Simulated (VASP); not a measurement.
# Si16C17 (a cell with a defect) in VASP: notebook, part 2 of 3

VASP 6.6.1. Earlier steps stand in the parts before.

## (4) Single point, PBE, collinear spin, typed start (Cr on a Si site (d), charge +1, atoms relaxed at the host's cell)

Input file INCAR:

```
SYSTEM = CrSi15C16
  ALGO = Fast
  EDIFF = 1E-6
  ENCUT = 520
  GGA = PE
  ISIF = 2
  ISMEAR = 0
  ISPIN = 2
  LASPH = .TRUE.
  LCHARG = .FALSE.
  LMAXMIX = 4
  LORBIT = 11
  LREAL = Auto
  LWAVE = .FALSE.
  MAGMOM = 3 0 0 0 0 0 0 0 0 0 0 0 0 0 0 0 0 0 0 0 0 0 0 0 0 0 0 0 0 0 0 0
  NBANDS = 94
  NELECT = 135.0
  NELM = 150
  PREC = Accurate
  SIGMA = 0.01
```

Input file KPOINTS:

```
Automatic mesh
0
Gamma
  2 2 2
  0.5 0.5 0.5
```

Input file POSCAR:

```
CrSi15C16
1.0
   -4.3797259407     -4.3797259407      4.3797259407
    4.3797259407     -4.3797259407     -4.3797259407
    4.3797259407      4.3797259407      4.3797259407
Cr Si C
1 15 16
Direct
    0.2500000000      0.7500000000      0.2500000000
    0.0016408623      0.7500000000      0.5035406137
    0.5035406137      0.5016408623      0.2500000000
    0.2500000000      0.5016408623      0.5035406137
   -0.0035406137      0.4964593863      0.7481002487
    0.7500000000      0.7500000000      0.7500000000
    0.5035406137      0.7500000000      0.0016408623
    0.0016408623      0.0035406137      0.2500000000
    0.7500000000      0.2500000000      0.2500000000
    0.4983591377      0.2518997513      0.4983591377
    0.2500000000      0.2500000000      0.7500000000
   -0.0035406137      0.2481002487     -0.0035406137
    0.7481002487      0.4964593863     -0.0035406137
    0.7518997513     -0.0016408623      0.4983591377
    0.4983591377     -0.0016408623      0.7518997513
    0.2500000000      0.0035406137      0.0016408623
    0.2500000000      0.4988054670      0.2500000000
   -0.0002393763      0.4997606237      0.5005727971
    0.5002393763      0.2508121734      0.2500000000
    0.2500000000      0.2508121734      0.5002393763
   -0.0005727971      0.2491878266      0.7491878266
    0.7491878266      0.4994272029      0.7491878266
    0.5005727971      0.4997606237     -0.0002393763
    0.9988054670      0.7500000000      0.2500000000
    0.7508121734      0.0002393763      0.2500000000
    0.5011945330      0.0011945330      0.5011945330
    0.2500000000      0.0002393763      0.7508121734
   -0.0002393763      0.0005727971     -0.0002393763
    0.7491878266      0.2491878266     -0.0005727971
    0.7508121734      0.7500000000      0.5002393763
    0.5002393763      0.7500000000      0.7508121734
    0.2500000000      0.7500000000     -0.0011945330
```

Potentials or basis: VASP PAW PBE potentials, release 64 (Cr_pv, Si, C).

Run with:

```bash
$ cat potpaw_PBE.64/Cr_pv/POTCAR potpaw_PBE.64/Si/POTCAR potpaw_PBE.64/C/POTCAR > POTCAR
$ mpirun -np 1 vasp_std > vasp.out
```

OUTCAR:

```text
SYSTEM = CrSi15C16
   EDIFF = 1E-6
   ENCUT = 520
   GGA = PE
   ISIF = 2
   ISMEAR = 0
   ISPIN = 2
   LASPH = .TRUE.
   LORBIT = 11
   LREAL = Auto
   NELECT = 135.0
   NELM = 150
   PREC = Accurate

 ion  position               nearest neighbor table
   1  0.250  0.750  0.250-  17 1.91  24 1.91  26 1.91  32 1.91  15 3.11  10 3.11  14 3.11   5 3.11
                            12 3.11  13 3.11   3 3.11   4 3.11   7 3.11   8 3.11  16 3.11   2 3.11
   2  0.002  0.750  0.504-  18 1.89  27 1.89  30 1.89  24 1.92   4 3.08  15 3.08   6 3.09  16 3.09
                             3 3.09   5 3.09  14 3.09  11 3.10   9 3.10   1 3.11  13 3.14   8 3.14
   3  0.504  0.502  0.250-  23 1.89  30 1.89  19 1.89  17 1.92   7 3.08  14 3.08   9 3.09  16 3.09
                             2 3.09  13 3.09  10 3.09   6 3.10  11 3.10   1 3.11   4 3.14  12 3.14
   4  0.250  0.502  0.504-  31 1.89  18 1.89  20 1.89  17 1.92   2 3.08  15 3.08  11 3.09   7 3.09
                             8 3.09   5 3.09  10 3.09   6 3.10   9 3.10   1 3.11  12 3.14   3 3.14
   5  0.996  0.496  0.748-  21 1.89  22 1.89  18 1.89  32 1.92  12 3.08  13 3.08   9 3.09  10 3.09
                            14 3.09   4 3.09   2 3.09  11 3.10   6 3.10   1 3.11   7 3.14  16 3.14
   6  0.750  0.750  0.750-  30 1.90  31 1.90  28 1.90  22 1.90   2 3.09   7 3.09  10 3.09  12 3.09
                            14 3.10  15 3.10   8 3.10  16 3.10   3 3.10   4 3.10  13 3.10   5 3.10
   7  0.504  0.750  0.002-  23 1.89  25 1.89  31 1.89  32 1.92   3 3.08  14 3.08   6 3.09   4 3.09
                             8 3.09  13 3.09  15 3.09  11 3.10   9 3.10   1 3.11  16 3.14   5 3.14
   8  0.002  0.004  0.250-  20 1.89  28 1.89  25 1.89  24 1.92  16 3.08  10 3.08   9 3.09   7 3.09
                             4 3.09  14 3.09  12 3.09  11 3.10   6 3.10   1 3.11   2 3.14  13 3.14
   9  0.750  0.250  0.250-  19 1.90  25 1.90  18 1.90  29 1.90   3 3.09   8 3.09  15 3.09   5 3.09
[... 17 lines left out ...]
  19  0.500  0.251  0.250-  16 1.89  10 1.89   3 1.89   9 1.90
  20  0.250  0.251  0.500-   8 1.89  10 1.89   4 1.89  11 1.90
  21  0.999  0.249  0.749-   5 1.89  12 1.89  14 1.89  11 1.90
  22  0.749  0.499  0.749-   5 1.89  13 1.89  10 1.89   6 1.90
[... 8 lines left out ...]
  31  0.500  0.750  0.751-   4 1.89  15 1.89   7 1.89   6 1.90
  32  0.250  0.750  0.999-   1 1.91   5 1.92   7 1.92  16 1.92

  LATTYP: Found a body centered cubic cell.
 ALAT       =     8.7594518814

  Lattice vectors:

 A1 = (  -4.3797259407,  -4.3797259407,   4.3797259407)
 A2 = (   4.3797259407,  -4.3797259407,  -4.3797259407)
 A3 = (   4.3797259407,   4.3797259407,   4.3797259407)

Analysis of symmetry for initial positions (statically):
=====================================================================
 Subroutine PRICEL returns:
 Original cell was already a primitive cell.

 Routine SETGRP: Setting up the symmetry group for a
 body centered cubic supercell.

 Subroutine GETGRP returns: Found 24 space group operations
 (whereof  2 operations were pure point group operations)
 out of a pool of 48 trial point group operations.

The static configuration has the point symmetry C_1h.
 The point group associated with its full space group is T_d .

Analysis of symmetry for dynamics (positions and initial velocities):
=====================================================================
 Subroutine PRICEL returns:
 Original cell was already a primitive cell.

 Routine SETGRP: Setting up the symmetry group for a
 body centered cubic supercell.

 Subroutine GETGRP returns: Found 24 space group operations
 (whereof  2 operations were pure point group operations)
 out of a pool of 48 trial point group operations.

The dynamic configuration has the point symmetry C_1h.
[... 171 lines left out ...]
     AMIX     =   0.40;   BMIX     =  1.00
     AMIX_MAG =   1.60;   BMIX_MAG =  1.00
  volume/ion in A,a.u.               =      10.50        70.87
  Fermi-wavevector in a.u.,A,eV,Ry     =   1.207960  2.282713 19.853171  1.459167
  Thomas-Fermi vector in A             =   2.343582
   LORBIT       =     11    0 simple, 1 ext, 2 COOP (PROOUT), +10 PAW based schemes
   GGA     = PE    functional components
   LHFCALC =     F    Hartree Fock is set to
   AEXX    =    0.0000 exact exchange contribution
   IVDW    =     0    specifies the selected vdW correction
   LEPSILON=     F    determine dielectric tensor
   LRPA    =     F    only Hartree local field effects (RPA)
 spin polarized calculation
 RMM-DIIS sequential band-by-band and
 Gauss-broadening in eV      SIGMA  =   0.01
  energy-cutoff  :      520.00
  volume of cell :      336.05
 maximum number of plane-waves:      9092
   NGX = 29   NGY = 29   NGZ = 29

 number of electron     134.9999997 magnetization       1.0000252

 Free energy of the ion-electron system (eV)
  ---------------------------------------------------
  ext. energy  EPLUGINS =         0.00000000
  ---------------------------------------------------
  free energy    TOTEN  =      -250.91321649 eV

  energy without entropy =     -250.91074417  energy(sigma->0) =     -250.91198033

 E-fermi :   8.1799     XC(G=0): -11.3162

 val. band max:        8.1743030094   @ k =   0.2500   0.2500   0.2500
 cond. band min:       8.3601457004   @ k =  -0.2500   0.2500   0.2500
 fundamental gap:      0.1858426910
 Fermi energy:         8.1798885938

 spin component 1

 k-point     1 :       0.2500    0.2500    0.2500
  band No.  band energies     occupation
      1     -35.6016      1.00000
      2     -35.6016      1.00000
      3     -35.6016      1.00000
      4      -6.1833      1.00000
      5      -6.1833      1.00000
      6      -6.1833      1.00000
[... 153 lines left out ...]
     78      13.1449      0.00000
     79      13.1449      0.00000
 Fermi energy:         8.1798885938

 spin component 2

 k-point     1 :       0.2500    0.2500    0.2500
  band No.  band energies     occupation
      1     -34.4370      1.00000
      2     -34.4370      1.00000
      3     -34.4369      1.00000
      4      -6.1866      1.00000
      5      -6.1866      1.00000
      6      -6.1866      1.00000
[... 153 lines left out ...]
     78      13.1574      0.00000
     79      13.1575      0.00000
 [bands above 79 left out]

------------------------ aborting loop because EDIFF is reached ----------------------------------------

  FORCE on cell =-STRESS in cart. coord.  units (eV):
  Direction    XX          YY          ZZ          XY          YZ          ZX
  --------------------------------------------------------------------------------------
  -------------------------------------------------------------------------------------
  Total       -9.8067587     -9.8067587     -9.8067587      0.0000000      0.0000000      0.0000000
  in kB      -46.7557765    -46.7557765    -46.7557765      0.0000000      0.0000000      0.0000000
  external PRESSURE =     -46.7557765 kB  Pullay stress =       0.0000000 kB

 VOLUME and BASIS-vectors are now :
 -----------------------------------------------------------------------------
  energy-cutoff  :      520.00
  volume of cell :      336.05
      direct lattice vectors                 reciprocal lattice vectors
    -4.379725941 -4.379725941  4.379725941     0.000000000 -0.114162394  0.114162394
     4.379725941 -4.379725941 -4.379725941     0.114162394 -0.114162394  0.000000000
     4.379725941  4.379725941  4.379725941     0.114162394  0.000000000  0.114162394

 POSITION                                       TOTAL-FORCE (eV/Angst)
 -----------------------------------------------------------------------------------
      3.28479     -3.28479     -1.09493        -0.000000      0.000000      0.000000
      5.48298     -1.08661     -1.07224         0.004385      0.004385     -0.004278
      1.08661     -3.30749      1.10325        -0.004385      0.004278      0.004385
      3.30749     -1.08661      1.10325        -0.004278      0.004385      0.004385
      1.08661     -3.26210      5.46634        -0.004385     -0.004278     -0.004385
      3.28479     -3.28479      3.28479        -0.000000      0.000000      0.000000
[... 24 lines left out ...]
      4.38223     -2.18735      2.19447        -0.007118     -0.007118     -0.010844
      6.56436     -0.00523      2.18463        -0.038624     -0.038624     -0.038624
 -----------------------------------------------------------------------------------
    total drift:                               -0.000005      0.000004     -0.000005

  FREE ENERGIE OF THE ION-ELECTRON SYSTEM (eV)
  ---------------------------------------------------
  free  energy   TOTEN  =      -250.9132164947 eV

  energy  without entropy=     -250.9107441718  energy(sigma->0) =     -250.91198033

 total charge

# of ion       s       p       d       tot
------------------------------------------
    1        0.486   6.390   4.281  11.156
    2        0.705   0.948   0.000   1.653
    3        0.705   0.948   0.000   1.653
    4        0.705   0.948   0.000   1.653
    5        0.705   0.948   0.000   1.653
    6        0.703   0.949   0.000   1.652
[... 24 lines left out ...]
   31        0.837   1.690   0.000   2.526
   32        0.859   1.632   0.000   2.491
--------------------------------------------------
tot         24.528  47.417   4.281  76.226

 magnetization (x)

# of ion       s       p       d       tot
------------------------------------------
    1        0.010   0.000   1.095   1.106
    2        0.002   0.002   0.000   0.004
    3        0.002   0.002   0.000   0.004
    4        0.002   0.002   0.000   0.004
    5        0.002   0.002   0.000   0.004
    6        0.000  -0.000   0.000   0.000
[... 24 lines left out ...]
   31        0.000  -0.004   0.000  -0.004
   32       -0.004  -0.028   0.000  -0.032
--------------------------------------------------
tot          0.025  -0.135   1.095   0.986
```

It took 3.7 min on 1 thread of Intel Xeon 6975P-C (Granite Rapids), shared host; peak memory 0.58 GiB.

Results:

```yaml
Free_energy: -250.9132 eV
Largest_force: 0.067 eV/Å
Band_gap_on_the_k_mesh: none (metal or under the smearing width)
Net_moment: 1.00 μB per cell
Site_moments: Cr +1.11; Si +0.00; C -0.03, -0.00 μB
Valence_electrons_inside_the_program's_atomic_spheres: Cr 11.16; Si 1.65; C 2.49, 2.53
```

Forces on the atoms (eV/Å):
```
Cr   0.000  0.000  0.000
Si   0.004  0.004 -0.004
Si  -0.004  0.004  0.004
Si  -0.004  0.004  0.004
Si  -0.004 -0.004 -0.004
Si   0.000  0.000  0.000
Si  -0.004 -0.004 -0.004
Si   0.004  0.004 -0.004
Si   0.000  0.000  0.000
Si   0.004 -0.004  0.004
Si   0.000  0.000  0.000
Si  -0.004  0.004  0.004
Si   0.004  0.004 -0.004
Si   0.004 -0.004  0.004
Si   0.004 -0.004  0.004
Si  -0.004 -0.004 -0.004
C   -0.039  0.039  0.039
C   -0.007 -0.011 -0.007
C   -0.007  0.011  0.007
C   -0.011  0.007  0.007
C    0.011 -0.007  0.007
C    0.007 -0.007  0.011
C    0.011  0.007 -0.007
C    0.039  0.039 -0.039
C    0.007  0.011 -0.007
C    0.039 -0.039  0.039
C   -0.011 -0.007 -0.007
C   -0.007  0.007  0.011
C    0.007 -0.011  0.007
C    0.007  0.007 -0.011
C   -0.007 -0.007 -0.011
C   -0.039 -0.039 -0.039
```

Levels at points of the mesh, in eV from the Fermi level:
Spin up:
| k point | band 65 | band 66 | band 67 | band 68 | band 69 | band 70 | band 71 | band 72 |
| --- | --- | --- | --- | --- | --- | --- | --- | --- |
| (0.25, 0.25, 0.25) | -0.90 | -0.90 | -0.90 | -0.01 | -0.01 | 1.85 | 1.85 | 1.85 |
Spin down:
```tsv
k point	band 65	band 66	band 67	band 68	band 69	band 70
(0.25, 0.25, 0.25)	-0.91	-0.91	-0.91	1.10	1.10	2.10
```

Caveat: the k mesh is coarse (spacing up to 0.51 Å⁻¹), so the values aren't converged; the cell carries a net charge on a neutralising background, which shifts energy and pressure; the cell is charged against a uniform background, so pressure and absolute levels hang on convention.

## (5) Single point, PBE, collinear spin, typed start (Cu on a Si site (d), charge -1, atoms relaxed at the host's cell)

Input file INCAR:

```
SYSTEM = CuSi15C16
PREC = Accurate
ENCUT = 520
EDIFF = 1E-6
ISMEAR = 0
SIGMA = 0.01
LREAL = Auto
LASPH = .TRUE.
NELM = 150
ALGO = Fast
ISIF = 2
LWAVE = .FALSE.
LCHARG = .FALSE.
ISPIN = 2
MAGMOM = 2 0 0 0 0 0 0 0 0 0 0 0 0 0 0 0 0 0 0 0 0 0 0 0 0 0 0 0 0 0 0 0
LORBIT = 11
LMAXMIX = 4
GGA = PE
NELECT = 136.0
NBANDS = 94
```

KPOINTS is that of step 4.

Input file POSCAR:

```
CuSi15C16
1.0
   -4.3797259407     -4.3797259407      4.3797259407
    4.3797259407     -4.3797259407     -4.3797259407
    4.3797259407      4.3797259407      4.3797259407
Cu Si C
1 15 16
Direct
    0.2500000000      0.7500000000      0.2500000000
   -0.0001912761      0.7500000000      0.4990614700
    0.4990614700      0.4998087239      0.2500000000
    0.2500000000      0.4998087239      0.4990614700
    0.0009385300      0.5009385300      0.7507472539
    0.7500000000      0.7500000000      0.7500000000
    0.4990614700      0.7500000000     -0.0001912761
   -0.0001912761     -0.0009385300      0.2500000000
    0.7500000000      0.2500000000      0.2500000000
    0.5001912761      0.2492527461      0.5001912761
    0.2500000000      0.2500000000      0.7500000000
    0.0009385300      0.2507472539      0.0009385300
    0.7507472539      0.5009385300      0.0009385300
    0.7492527461      0.0001912761      0.5001912761
    0.5001912761      0.0001912761      0.7492527461
    0.2500000000     -0.0009385300     -0.0001912761
    0.2500000000      0.4833398631      0.2500000000
   -0.0009934192      0.4990065808      0.4982447495
    0.5009934192      0.2492381686      0.2500000000
    0.2500000000      0.2492381686      0.5009934192
    0.0017552505      0.2507618314      0.7507618314
    0.7507618314      0.5017552505      0.7507618314
    0.4982447495      0.4990065808     -0.0009934192
    0.9833398631      0.7500000000      0.2500000000
    0.7492381686      0.0009934192      0.2500000000
    0.5166601369      0.0166601369      0.5166601369
    0.2500000000      0.0009934192      0.7492381686
   -0.0009934192     -0.0017552505     -0.0009934192
    0.7507618314      0.2507618314      0.0017552505
    0.7492381686      0.7500000000      0.5009934192
    0.5009934192      0.7500000000      0.7492381686
    0.2500000000      0.7500000000     -0.0166601369
```

Potentials or basis: VASP PAW PBE potentials, release 64 (Cu, Si, C).

Run with:

```bash
$ cat potpaw_PBE.64/Cu/POTCAR potpaw_PBE.64/Si/POTCAR potpaw_PBE.64/C/POTCAR > POTCAR
$ mpirun -np 1 vasp_std > vasp.out
```

It took 5.5 min on 1 thread of Intel Xeon 6975P-C (Granite Rapids), shared host; peak memory 0.59 GiB.

The run converged. Its results:

| Property | Result |
| --- | --- |
| Free energy | -225.8101 eV |
| Largest force | 0.066 eV/Å |
| Band gap on the k mesh | none (metal or under the smearing width) |
| Net moment | 2.00 μB per cell |
| Site moments | Cu +0.47; Si -0.00, +0.01; C +0.14, +0.02 μB |
| Valence electrons inside the program's atomic spheres | Cu 10.10; Si 1.68, 1.69; C 2.52, 2.54 |

Forces on the atoms (eV/Å):
```
Cu   0.000  0.000  0.000
Si  -0.004 -0.004  0.001
Si   0.004 -0.001 -0.004
Si   0.001 -0.004 -0.004
Si   0.004  0.001  0.004
Si   0.000  0.000  0.000
Si   0.004  0.004  0.001
Si  -0.004 -0.001  0.004
Si   0.000  0.000  0.000
Si  -0.004  0.004 -0.001
Si   0.000  0.000  0.000
Si   0.004 -0.004 -0.001
Si  -0.001 -0.004  0.004
Si  -0.001  0.004 -0.004
Si  -0.004  0.001 -0.004
Si   0.001  0.004  0.004
C   -0.038  0.038  0.038
C   -0.006  0.012 -0.006
C   -0.006 -0.012  0.006
C    0.012  0.006  0.006
C   -0.012 -0.006  0.006
C    0.006 -0.006 -0.012
C   -0.012  0.006 -0.006
C    0.038  0.038 -0.038
C    0.006 -0.012 -0.006
C    0.038 -0.038  0.038
C    0.012 -0.006 -0.006
C   -0.006  0.006 -0.012
C    0.006  0.012  0.006
C    0.006  0.006  0.012
C   -0.006 -0.006  0.012
C   -0.038 -0.038 -0.038
```

Levels at points of the mesh, in eV from the Fermi level:
Spin up:
| k point | band 66 | band 67 | band 68 | band 69 | band 70 | band 71 | band 72 | band 73 |
| --- | --- | --- | --- | --- | --- | --- | --- | --- |
| (0.25, 0.25, 0.25) | -1.41 | -0.24 | -0.24 | -0.24 | 2.87 | 2.87 | 2.87 | 2.88 |
Spin down:
```
           k point  band 63  band 64  band 65  band 66  band 67  band 68  band 69  band 70
(0.25, 0.25, 0.25)    -1.42    -1.42    -1.35    -1.35     0.15     0.15     0.15     2.89
```

Caveat: the k mesh is coarse (spacing up to 0.51 Å⁻¹), so the values aren't converged; the cell carries a net charge on a neutralising background, which shifts energy and pressure; the cell is charged against a uniform background, so pressure and absolute levels hang on convention.

(Part 2 of 3 ends here.)
